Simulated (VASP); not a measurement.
# TiOs (Amm2) in VASP: notebook

Runs on TiOs. Level: PBEsol. Tasks: single point.

Program: VASP 6.6.1. These are calculated values, not measurements. Logs are shortened: lines on timing, memory, paths and dates and some standing lists are left out, and cuts for length are marked.

### 1 The cell of the first run

Symmetry: Amm2, No. 38, orthorhombic system. The conventional cell has a = 3.080 Å, b = 4.356 Å, c = 4.356 Å, α = 90.00°, β = 90.00°, γ = 90.00°. Ti (site symmetry mm2) is surrounded by 8 Os at 2.51 to 2.83 Å. Around Os (site symmetry mm2) lie 8 Ti at 2.51 to 2.83 Å.

### 2 Single point, PBEsol (all Os atoms moved -0.200 Å, as atom 2 along Cartesian [1 -1 0])

File INCAR:

```
PREC = Accurate
ENCUT = 520
EDIFF = 1E-7
ISMEAR = 0
SIGMA = 0.15
LREAL = False
LASPH = True
NELM = 60
ALGO = Fast
ISIF = 2
LWAVE = False
LCHARG = False
GGA = PS
NBANDS = 17
```

File KPOINTS:

```
regular mesh
0
Gamma
  16 16 16
```

File POSCAR:

```
TiOs
1.0
    3.0800000000      0.0000000000      0.0000000000
    0.0000000000      3.0800000000      0.0000000000
    0.0000000000      0.0000000000      3.0800000000
Ti Os
1 1
Direct
    0.5000000000      0.5000000000      0.5000000000
   -0.0459160248      0.0459160248      0.0000000000
```

Potentials or basis: VASP PAW PBE potentials, release 64 (Ti_sv, Os).

On the command line:

```console
> cat potpaw_PBE.64/Ti_sv/POTCAR potpaw_PBE.64/Os/POTCAR > POTCAR
> mpirun -np 1 vasp_std > vasp.out
```

OUTCAR:

```text
PREC = Accurate
   ENCUT = 520
   EDIFF = 1E-7
   ISMEAR = 0
   LREAL = False
   LASPH = True
   NELM = 60
   ISIF = 2
   GGA = PS

 ion  position               nearest neighbor table
   1  0.500  0.500  0.500-   2 2.51   2 2.51   2 2.67   2 2.67   2 2.67   2 2.67   2 2.83   2 2.83

   2  0.954  0.046  0.000-   1 2.51   1 2.51   1 2.67   1 2.67   1 2.67   1 2.67   1 2.83   1 2.83

  LATTYP: Found a simple cubic cell.
 ALAT       =     3.0800000000

  Lattice vectors:

 A1 = (   3.0800000000,   0.0000000000,   0.0000000000)
 A2 = (   0.0000000000,   3.0800000000,   0.0000000000)
 A3 = (   0.0000000000,   0.0000000000,   3.0800000000)

Analysis of symmetry for initial positions (statically):
=====================================================================
 Subroutine PRICEL returns:
 Original cell was already a primitive cell.

 Routine SETGRP: Setting up the symmetry group for a
 simple cubic supercell.

 Subroutine GETGRP returns: Found  4 space group operations
 (whereof  4 operations were pure point group operations)
 out of a pool of 48 trial point group operations.

The static configuration has the point symmetry C_2v.

Analysis of symmetry for dynamics (positions and initial velocities):
=====================================================================
 Subroutine PRICEL returns:
 Original cell was already a primitive cell.

 Routine SETGRP: Setting up the symmetry group for a
 simple cubic supercell.

 Subroutine GETGRP returns: Found  4 space group operations
 (whereof  4 operations were pure point group operations)
 out of a pool of 48 trial point group operations.

The dynamic configuration has the point symmetry C_2v.

 Subroutine INISYM returns: Found  4 space group operations
 (whereof  4 operations are pure point group operations),
 and found     1 'primitive' translations

----------------------------------------------------------------------------------------

                                     Primitive cell

  volume of cell :      29.2181

  direct lattice vectors                    reciprocal lattice vectors
     3.080000000  0.000000000  0.000000000     0.324675325  0.000000000  0.000000000
     0.000000000  3.080000000  0.000000000     0.000000000  0.324675325  0.000000000
     0.000000000  0.000000000  3.080000000     0.000000000  0.000000000  0.324675325

  length of vectors
     3.080000000  3.080000000  3.080000000     0.324675325  0.324675325  0.324675325

  position of ions in fractional coordinates (direct lattice)
     0.500000000  0.500000000  0.500000000
     0.954083975  0.045916025  0.000000000

  ion indices of the primitive-cell ions
   primitive index   ion index
                 1           1
                 2           2

----------------------------------------------------------------------------------------

 KPOINTS: regular mesh

Automatic generation of k-mesh.
 Grid dimensions read from file:
 generate k-points for:   16   16   16

 Generating k-lattice:

  Cartesian coordinates                     Fractional coordinates (reciprocal lattice)
     0.020292208  0.000000000  0.000000000     0.062500000  0.000000000  0.000000000
     0.000000000  0.020292208  0.000000000     0.000000000  0.062500000  0.000000000
     0.000000000  0.000000000  0.020292208     0.000000000  0.000000000  0.062500000

  Length of vectors
     0.020292208  0.020292208  0.020292208

  Shift w.r.t. Gamma in fractional coordinates (k-lattice)
     0.000000000  0.000000000  0.000000000

 Subroutine IBZKPT returns following result:
 ===========================================

 Found    657 irreducible k-points:

 Following reciprocal coordinates:
            Coordinates               Weight
  0.000000  0.000000  0.000000      1.000000
  0.062500  0.000000  0.000000      4.000000
  0.000000  0.000000  0.062500      2.000000
  0.125000  0.000000  0.000000      4.000000
  0.000000  0.000000  0.125000      2.000000
  0.187500  0.000000  0.000000      4.000000
[... 16 lines left out ...]
  0.062500  0.000000  0.125000      8.000000
 -0.062500  0.125000  0.000000      4.000000
 [... further k-points ...]
   k-points           NKPTS =    657   k-points in BZ     NKDIM =    657   number of bands    NBANDS=     17
   number of dos      NEDOS =    301   number of ions     NIONS =      2
   total plane-waves  NPLWV =  13824
   dimension x,y,z NGX =    24 NGY =   24 NGZ =   24
   dimension x,y,z NGXF=    48 NGYF=   48 NGZF=   48
   ions per type =               1   1
   NGX,Y,Z   is equivalent  to a cutoff of  12.95, 12.95, 12.95 a.u.
   NGXF,Y,Z  is equivalent  to a cutoff of  25.91, 25.91, 25.91 a.u.
 SYSTEM =  unknown system
   PREC   = accura    normal or accurate (medium, high low for compatibility)
   ISTART =      0    job   : 0-new  1-cont  2-samecut
   ICHARG =      2    charge: 1-file 2-atom 10-const
   ISPIN  =      1    spin polarized calculation?
   LNONCOLLINEAR =      F non collinear calculations
   LSORBIT =      F    spin-orbit coupling
   LASPH  =      T    aspherical Exc in radial PAW
   ENCUT  =  520.0 eV  38.22 Ry    6.18 a.u.   5.73  5.73  5.73*2*pi/ulx,y,z
   NELM   =     60;   NELMIN=  2; NELMDL= -5     # of ELM steps
   EDIFF  = 0.1E-06   stopping-criterion for ELM
   LREAL  =      F    real-space projection
   EDIFFG = 0.1E-05   stopping-criterion for IOM
   NSW    =      0    number of steps for IOM
   IBRION =     -1    ionic relax: 0-MD 1-quasi-New 2-CG
   NFREE  =      0    steps in history (QN), initial steepest desc. (CG)
   ISIF   =      2    stress and relaxation
   ISYM   =      2    0-nonsym 1-usesym 2-fastsym
   POTIM  = 0.5000    time-step for ionic-motion
   TEBEG  =    0.0;   TEEND  =   0.0 temperature during run
   PSTRESS=    0.0 pullay stress
   NELECT =      20.0000    total number of electrons
   NUPDOWN=      -1.0000    fix difference up-down
   EMIN   =  10.00;   EMAX   =-10.00  energy-range for DOS
   EFERMI =   0.00;   METHOD = LEGACY
   ISMEAR =     0;   SIGMA  =   0.15  broadening in eV -4-tet -1-fermi 0-gaus
   EFERMI_NEDOS =   21; number of points for ismear=-14 and -15
   IALGO  =     68    algorithm
   IMIX   =      4    mixing-type and parameters
     AMIX     =   0.40;   BMIX     =  1.00
     AMIX_MAG =   1.60;   BMIX_MAG =  1.00
  volume/ion in A,a.u.               =      14.61        98.59
  Fermi-wavevector in a.u.,A,eV,Ry     =   1.442782  2.726463 28.322167  2.081621
  Thomas-Fermi vector in A             =   2.561264
   LORBIT       =      0    0 simple, 1 ext, 2 COOP (PROOUT), +10 PAW based schemes
   GGA     = PS    functional components
   LHFCALC =     F    Hartree Fock is set to
   AEXX    =    0.0000 exact exchange contribution
   IVDW    =     0    specifies the selected vdW correction
   LEPSILON=     F    determine dielectric tensor
   LRPA    =     F    only Hartree local field effects (RPA)
 non-spin polarized calculation
 RMM-DIIS sequential band-by-band and
 Gauss-broadening in eV      SIGMA  =   0.15
  energy-cutoff  :      520.00
  volume of cell :       29.22
 maximum number of plane-waves:       840
   NGX = 11   NGY = 11   NGZ = 11

 number of electron      20.0000005 magnetization

 Free energy of the ion-electron system (eV)
  ---------------------------------------------------
  ext. energy  EPLUGINS =         0.00000000
  ---------------------------------------------------
  free energy    TOTEN  =       -21.87330718 eV

  energy without entropy =      -21.86858692  energy(sigma->0) =      -21.87094705

 E-fermi :   9.3348     XC(G=0): -13.2098

 val. band max:        9.3330103891   @ k =   0.5000   0.3750   0.0000
 cond. band min:       9.3367157745   @ k =  -0.0625   0.3750   0.0625
 fundamental gap:      0.0037053854
 Fermi energy:         9.3348142149

 k-point     1 :       0.0000    0.0000    0.0000
  band No.  band energies     occupation
      1     -47.4787      2.00000
      2     -23.7341      2.00000
      3     -23.7279      2.00000
      4     -23.7205      2.00000
      5       0.7325      2.00000
      6       3.9178      2.00000
[... 9 lines left out ...]
     16      18.2677      0.00000
     17      18.5071      0.00000

 k-point     2 :       0.0625    0.0000    0.0000
  band No.  band energies     occupation
      1     -47.4777      2.00000
      2     -23.7415      2.00000
      3     -23.7298      2.00000
      4     -23.7203      2.00000
      5       0.8182      2.00000
      6       3.9612      2.00000
[... 9 lines left out ...]
     16      18.1925      0.00000
     17      18.7323      0.00000

 k-point     3 :       0.0000    0.0000    0.0625
  band No.  band energies     occupation
      1     -47.4777      2.00000
      2     -23.7339      2.00000
      3     -23.7301      2.00000
      4     -23.7276      2.00000
      5       0.8185      2.00000
      6       3.9839      2.00000
[... 9 lines left out ...]
     16      17.9521      0.00000
     17      18.7839      0.00000

 k-point     4 :       0.1250    0.0000    0.0000
  band No.  band energies     occupation
      1     -47.4748      2.00000
      2     -23.7683      2.00000
      3     -23.7295      2.00000
      4     -23.7198      2.00000
      5       1.0699      2.00000
      6       4.0795      2.00000
[... 9 lines left out ...]
     16      17.3466      0.00000
     17      19.4052      0.00000
[... 343 lines left out ...]
      1     -47.4738      2.00000
      2     -23.7680      2.00000
      3     -23.7294      2.00000
      4     -23.7287      2.00000
      5       1.1523      2.00000
      6       4.1412      2.00000
[... 9 lines left out ...]
     16      17.5598      0.00000
     17      18.9708      0.00000

 k-point    23 :       0.0625    0.0000    0.1250
  band No.  band energies     occupation
      1     -47.4738      2.00000
      2     -23.7578      2.00000
      3     -23.7398      2.00000
      4     -23.7285      2.00000
      5       1.1531      2.00000
      6       4.2006      2.00000
[... 9 lines left out ...]
     16      17.3567      0.00000
     17      19.0979      0.00000

 k-point    24 :      -0.0625    0.1250    0.0000
  band No.  band energies     occupation
      1     -47.4738      2.00000
      2     -23.7689      2.00000
      3     -23.7378      2.00000
      4     -23.7195      2.00000
      5       1.1515      2.00000
      6       4.1276      2.00000
[... 9 lines left out ...]
     16      17.6018      0.00000
     17      19.1273      0.00000

 [... further k-points ...]
[... 5 lines left out ...]
  --------------------------------------------------------------------------------------
  -------------------------------------------------------------------------------------
  Total       -0.2645235     -0.2645235     -0.1069368     -0.2958155      0.0000000      0.0000000
  in kB      -14.5051635    -14.5051635     -5.8638880    -16.2210623      0.0000000      0.0000000
  external PRESSURE =     -11.6247384 kB  Pullay stress =       0.0000000 kB

 VOLUME and BASIS-vectors are now :
 -----------------------------------------------------------------------------
  energy-cutoff  :      520.00
  volume of cell :       29.22
      direct lattice vectors                 reciprocal lattice vectors
     3.080000000  0.000000000  0.000000000     0.324675325  0.000000000  0.000000000
     0.000000000  3.080000000  0.000000000     0.000000000  0.324675325  0.000000000
     0.000000000  0.000000000  3.080000000     0.000000000  0.000000000  0.324675325

 POSITION                                       TOTAL-FORCE (eV/Angst)
 -----------------------------------------------------------------------------------
      1.54000      1.54000      1.54000        -1.055158      1.055158      0.000000
      2.93858      0.14142      0.00000         1.055158     -1.055158      0.000000
 -----------------------------------------------------------------------------------
    total drift:                               -0.000057      0.000057     -0.000000

  FREE ENERGIE OF THE ION-ELECTRON SYSTEM (eV)
  ---------------------------------------------------
  free  energy   TOTEN  =       -21.8733071836 eV

  energy  without entropy=      -21.8685869184  energy(sigma->0) =      -21.87094705
```

Run time: 7 min. Hardware: 1 thread of AMD EPYC 9R45 (Zen 5), shared host; peak memory 0.42 GiB.

What came out:

```
Free energy            : -21.8733 eV
Pressure               : -1.2 GPa
Largest force          : 1.492 eV/Å
Band gap on the k mesh : none (metal or under the smearing width)
```

Forces on the atoms (eV/Å):
```
Ti  -1.055  1.055  0.000
Os   1.055 -1.055  0.000
```

Caveat: the PAW data sets were made with another functional, which shifts forces and pressure a little. Spin-orbit coupling is left out, which matters for the levels of Os.

### 3 Single point, PBEsol (all Os atoms moved +0.050 Å, as atom 2 along Cartesian [1 -1 0])

File INCAR:

```
ALGO     = Fast           # electronic algorithm
EDIFF    = 1E-7           # SCF threshold, eV
ENCUT    = 520            # plane-wave cutoff, eV
GGA      = PS             # functional
ISIF     = 2              # what is computed and relaxed
ISMEAR   = 0              # smearing method
LASPH    = True           # aspherical terms in the spheres
LCHARG   = False          # write CHGCAR
LREAL    = False          # projectors in reciprocal space
LWAVE    = False          # write WAVECAR
NBANDS   = 17             # bands
NELM     = 100            # most SCF steps
PREC     = Accurate       # precision mode
SIGMA    = 0.15           # smearing width, eV
```

File KPOINTS:

```
k-points
0
Gamma
  16 16 16
```

Changes to POSCAR since step 2:

```diff
@@ -9,2 +9,2 @@
     0.5000000000      0.5000000000      0.5000000000
-   -0.0459160248      0.0459160248      0.0000000000
+    0.0114790062     -0.0114790062      0.0000000000
```

Potentials or basis: VASP PAW PBE potentials, release 64 (Ti_sv, Os).

On the command line:

```console
> cat potpaw_PBE.64/Ti_sv/POTCAR potpaw_PBE.64/Os/POTCAR > POTCAR
> mpirun -np 1 vasp_std > vasp.out
```

Run time: 6.6 min. Hardware: 1 thread of AMD EPYC 9R45 (Zen 5), shared host; peak memory 0.42 GiB.

The run converged. Its results:

```
Free energy            : -22.0096 eV
Pressure               : -4.4 GPa
Largest force          : 0.352 eV/Å
Band gap on the k mesh : none (metal or under the smearing width)
```

Forces on the atoms (eV/Å):
```
Ti   0.249 -0.249  0.000
Os  -0.249  0.249  0.000
```

Stress tensor (GPa, compression positive):
```
-4.47 -0.10  0.00
-0.10 -4.47  0.00
 0.00  0.00 -4.42
```

Levels at points of the mesh, in eV from the Fermi level:
| k point | band 8 | band 9 | band 10 | band 11 | band 12 | band 13 |
| --- | --- | --- | --- | --- | --- | --- |
| (0.00, 0.00, 0.00) | -1.35 | -1.34 | -1.34 | 1.81 | 1.83 | 3.66 |
| (0.50, 0.00, 0.00) | -1.69 | -1.66 | -0.84 | -0.16 | 0.66 | 0.68 |
| (0.00, 0.00, 0.50) | -1.73 | -1.66 | -0.81 | -0.17 | 0.66 | 0.71 |
| (0.50, 0.50, 0.00) | -3.18 | 0.83 | 0.89 | 1.16 | 1.19 | 2.15 |
| (0.00, 0.50, 0.50) | -3.18 | 0.86 | 0.89 | 1.13 | 1.19 | 2.14 |
| (0.50, 0.50, 0.50) | -1.57 | -1.57 | -1.57 | 1.30 | 1.30 | 2.99 |

Caveat: the PAW data sets were made with another functional, which shifts forces and pressure a little. The run has no spin-orbit coupling, so splittings on Os are missing.

### 4 Single point, PBEsol (all Os atoms moved -0.100 Å, as atom 2 along Cartesian [1 -1 0])

File INCAR:

```
PREC     = Accurate       # precision mode
ENCUT    = 520            # plane-wave cutoff, eV
EDIFF    = 1E-6           # SCF threshold, eV
ISMEAR   = 0              # smearing method
SIGMA    = 0.15           # smearing width, eV
LREAL    = F              # projectors in reciprocal space
LASPH    = T              # aspherical terms in the spheres
NELM     = 60             # most SCF steps
ALGO     = Fast           # electronic algorithm
ISIF     = 2              # what is computed and relaxed
LWAVE    = F              # write WAVECAR
LCHARG   = F              # write CHGCAR
GGA      = PS             # functional
NBANDS   = 17             # bands
```

File KPOINTS:

```
Automatic mesh
0
Gamma
  16 16 16
```

Changes to POSCAR since step 3:

```diff
@@ -9,2 +9,2 @@
     0.5000000000      0.5000000000      0.5000000000
-    0.0114790062     -0.0114790062      0.0000000000
+   -0.0229580124      0.0229580124      0.0000000000
```

On the command line:

```console
> cat potpaw_PBE.64/Ti_sv/POTCAR potpaw_PBE.64/Os/POTCAR > POTCAR
> mpirun -np 1 vasp_std > vasp.out
```

Wall time 5.3 min (1 thread of AMD EPYC 9R45 (Zen 5), shared host); peak memory 0.42 GiB.

Results (log left out):

| Item | Value |
| --- | --- |
| Free energy | -21.9749 eV |
| Pressure | -3.7 GPa |
| Largest force | 0.715 eV/Å |
| Band gap on the k mesh | none (metal or under the smearing width) |

Forces in eV/Å, atoms in the order of the input:
```
Ti  -0.506  0.506  0.000
Os   0.506 -0.506  0.000
```

Stress tensor (GPa, compression positive):
```
-3.76 -0.42  0.00
-0.42 -3.76  0.00
 0.00  0.00 -3.57
```

Levels at points of the mesh, in eV from the Fermi level:
| k point | band 7 | band 8 | band 9 | band 10 | band 11 | band 12 | band 13 | band 14 |
| --- | --- | --- | --- | --- | --- | --- | --- | --- |
| (0.00, 0.00, 0.00) | -5.30 | -1.40 | -1.33 | -1.33 | 1.75 | 1.82 | 3.60 | 3.61 |
| (0.50, 0.00, 0.00) | -3.45 | -1.79 | -1.69 | -0.72 | -0.28 | 0.67 | 0.74 | 1.87 |
| (0.00, 0.00, 0.50) | -3.45 | -1.91 | -1.70 | -0.64 | -0.32 | 0.70 | 0.83 | 1.92 |
| (0.50, 0.50, 0.00) | -3.21 | -3.20 | 0.69 | 0.88 | 1.17 | 1.24 | 2.20 | 2.89 |
| (0.00, 0.50, 0.50) | -3.18 | -3.18 | 0.77 | 0.86 | 1.17 | 1.18 | 2.14 | 2.89 |
| (0.50, 0.50, 0.50) | -3.69 | -1.59 | -1.58 | -1.57 | 1.28 | 1.28 | 2.97 | 2.98 |

Caveat: the PAW data sets were made with another functional, which shifts forces and pressure a little. Spin-orbit coupling is left out, which matters for the levels of Os.

### 5 Summary

```csv
cell,further INCAR settings,gap on the mesh (eV),pressure (GPa),largest force (eV/Å)
"all Os atoms moved -0.200 Å, as atom 2 along Cartesian [1 -1 0]",ALGO = Fast; EDIFF = 1e-07; NBANDS = 17,none,-1.2,1.49
"all Os atoms moved +0.050 Å, as atom 2 along Cartesian [1 -1 0]",ALGO = Fast; EDIFF = 1e-07; NBANDS = 17,none,-4.4,0.35
"all Os atoms moved -0.100 Å, as atom 2 along Cartesian [1 -1 0]",ALGO = Fast; EDIFF = 1e-06; NBANDS = 17,none,-3.7,0.72
```

Alike in all rows: task single point; level PBEsol; potentials or basis VASP PAW PBE potentials, release 64 (Ti_sv, Os); no spin polarisation; k mesh 16 × 16 × 16; cutoff (eV) 520; smearing gaussian 0.15 eV.

Caveats: the PAW data sets were made with another functional, which shifts forces and pressure a little.

Total energies depend on the potentials used, so only differences within one code and one set of settings carry meaning.
